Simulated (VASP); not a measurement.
# CsPbCl₃: convergence, transport in the constant relaxation-time approximation

CsPbCl₃, Pm-3m (no. 221), 5 atoms in the cell. PBEsol, Boltzmann transport, constant relaxation time; PAW potentials Pb_d, Cs_sv, Cl (PBE set). VASP 6.6.1.

Wanted: electron mobility at 300 K within 4 %; hole mobility at 300 K within 4 %; Seebeck coefficient under electron doping at 300 K within 3 %; Seebeck coefficient under hole doping at 300 K within 3 %.

POSCAR:
```
CsPbCl3
1.0
    5.6050000000      0.0000000000      0.0000000000
    0.0000000000      5.6050000000      0.0000000000
    0.0000000000      0.0000000000      5.6050000000
Pb Cs Cl
1 1 3
Direct
    0.5000000000      0.5000000000      0.5000000000
    0.0000000000      0.0000000000      0.0000000000
    0.5000000000      0.0000000000      0.5000000000
    0.0000000000      0.5000000000      0.5000000000
    0.5000000000      0.5000000000      0.0000000000
```

The series start from Dense mesh (KPOINTS_ELPH): 12x12x12; TRANSPORT_NEDOS and ELPH_FERMI_NEDOS together: 2001; Mesh of the SCF: 4x4x4; Cutoff ENCUT (eV): 420; ELPH_NBANDS: 8 empty; ELPH_ISMEAR: -24; PREC: Accurate; KPAR: 4. Each series keeps the choices made before it, and each single choice may use up half of a tolerance.

## Dense mesh (KPOINTS_ELPH)

| Dense mesh (KPOINTS_ELPH) | Electron mobility at 300 K (cm^2/(V s)) | Hole mobility at 300 K (cm^2/(V s)) | Seebeck coefficient under electron doping at 300 K (uV/K) | Seebeck coefficient under hole doping at 300 K (uV/K) | SCF iterations | Time (s) |
|---|---|---|---|---|---|---|
| 5x5x5 | 197.8 | 196.6 | -441.7 | 368.3 | 17 | 15 |
| 7x7x7 | 167.6 | 168.1 | -382.9 | 285.6 | 17 | 18 |
| 9x9x9 | 143.5 | 149.3 | -354.3 | 229.3 | 17 | 21 |
| 12x12x12 | 40.56 | 111.3 | -319.5 | 146.9 | 17 | 37 |
| 15x15x15 | 95.31 | 116.3 | -323.9 | 154.1 | 17 | 45 |
| 21x21x21 | 72.27 | 107.8 | -319.3 | 147.8 | 17 | 99 |
| 27x27x27 | 62.91 | 104.3 | -328.1 | 145.3 | 17 | 212 |
| 34x34x34 (reference) | 59.38 | 99.93 | -339.2 | 144.1 | 17 | 466 |

Chosen: 34x34x34; the next looser run is off by more than half of the tolerance, so convergence isn't shown beyond this value.

## TRANSPORT_NEDOS and ELPH_FERMI_NEDOS together

| TRANSPORT_NEDOS and ELPH_FERMI_NEDOS together | Electron mobility at 300 K (cm^2/(V s)) | Hole mobility at 300 K (cm^2/(V s)) | Seebeck coefficient under electron doping at 300 K (uV/K) | Seebeck coefficient under hole doping at 300 K (uV/K) | SCF iterations | Time (s) |
|---|---|---|---|---|---|---|
| 51 | 59.52 | 99.95 | -336.1 | 143.6 | 17 | 429 |
| 101 | 59.35 | 99.94 | -337.9 | 143.9 | 17 | 394 |
| 201 | 59.38 | 99.94 | -338.9 | 144 | 17 | 378 |
| 501 | 59.38 | 99.93 | -339.2 | 144.1 | 17 | 380 |
| 1001 | 59.38 | 99.93 | -339.2 | 144.1 | 17 | 431 |
| 2001 | 59.38 | 99.93 | -339.2 | 144.1 | 17 | 466 |
| 5001 (reference) | 59.38 | 99.93 | -339.2 | 144.1 | 17 | 445 |

Chosen: 51, the loosest value from which every tighter one stays within half of the tolerance.

## Mesh of the SCF

| Mesh of the SCF | Electron mobility at 300 K (cm^2/(V s)) | Hole mobility at 300 K (cm^2/(V s)) | Seebeck coefficient under electron doping at 300 K (uV/K) | Seebeck coefficient under hole doping at 300 K (uV/K) | SCF iterations | Time (s) |
|---|---|---|---|---|---|---|
| 2x2x2 | 60.99 | 102.7 | -334 | 140.5 | 17 | 420 |
| 3x3x3 | 59.39 | 99.06 | -336.1 | 144.6 | 17 | 434 |
| 4x4x4 | 59.52 | 99.95 | -336.1 | 143.6 | 17 | 429 |
| 5x5x5 | 59.65 | 99.63 | -335.8 | 144 | 16 | 436 |
| 7x7x7 (reference) | 59.64 | 99.7 | -335.8 | 143.9 | 18 | 434 |

Chosen: 3x3x3.

## All choices together

| Input | Electron mobility at 300 K (cm^2/(V s)) | Hole mobility at 300 K (cm^2/(V s)) | Seebeck coefficient under electron doping at 300 K (uV/K) | Seebeck coefficient under hole doping at 300 K (uV/K) | Time (s) |
|---|---|---|---|---|---|
| defaults, no KPOINTS_ELPH (naive) | 271.2 | 264 | -293.6 | 281.9 | 3.5 |
| chosen settings | 59.39 | 99.06 | -336.1 | 144.6 | 434 |
| reference settings throughout | 59.49 | 99.68 | -338.9 | 144.4 | 474 |

The chosen settings stay within the tolerance of the reference run, but the reference itself isn't shown to be converged in: Dense mesh (KPOINTS_ELPH), Cutoff ENCUT (eV), ELPH_NBANDS, ELPH_ISMEAR.

## The input

INCAR:
```
PREC = Accurate ; ENCUT = 420
EDIFF = 1E-8 ; LREAL = F
LASPH = T ; LWAVE = F
LCHARG = F ; ALGO = Normal
NELM = 100 ; ISMEAR = 0
SIGMA = 0.01 ; EFERMI = MIDGAP
GGA = PS ; ELPH_MODE = TRANSPORT
ELPH_SCATTERING_APPROX = CRTA ; TRANSPORT_RELAXATION_TIME = 1E-14
ELPH_ISMEAR = -24 ; ELPH_SELFEN_TEMPS = 300 500 700 900
ELPH_SELFEN_CARRIER_DEN = -5e19 -5e18 5e18 5e19 ; TRANSPORT_NEDOS = 51
ELPH_FERMI_NEDOS = 51 ; KPAR = 4
ELPH_NBANDS = 30
```

KPOINTS:
```
Automatic mesh
0
Gamma
  3 3 3
  0 0 0
```

KPOINTS_ELPH:
```
Automatic mesh
0
Gamma
  34 34 34
  0 0 0
```

Commands:
```
cat potpaw_PBE.64/Pb_d/POTCAR potpaw_PBE.64/Cs_sv/POTCAR potpaw_PBE.64/Cl/POTCAR > POTCAR
mpirun -np 4 vasp_std > vasp.out
```

Limits: Conductivity, mobility and heat conductivity scale with the typed relaxation time, here the same at all temperatures, so the change of scattering with temperature is missing; runs without spin-orbit coupling miss its shifts and splittings of the band edges, which are large with heavy elements; mobilities and Seebeck coefficients hold at 5e+18 electrons or 5e+18 holes per cm3, the lowest densities typed; the run on default settings misses them and stands at 1e+20 and 7e+19.

The chosen input took VASP 6.6.1 434 s on 4 cores (Intel Xeon 6975P-C (Granite Rapids)), a shared host.
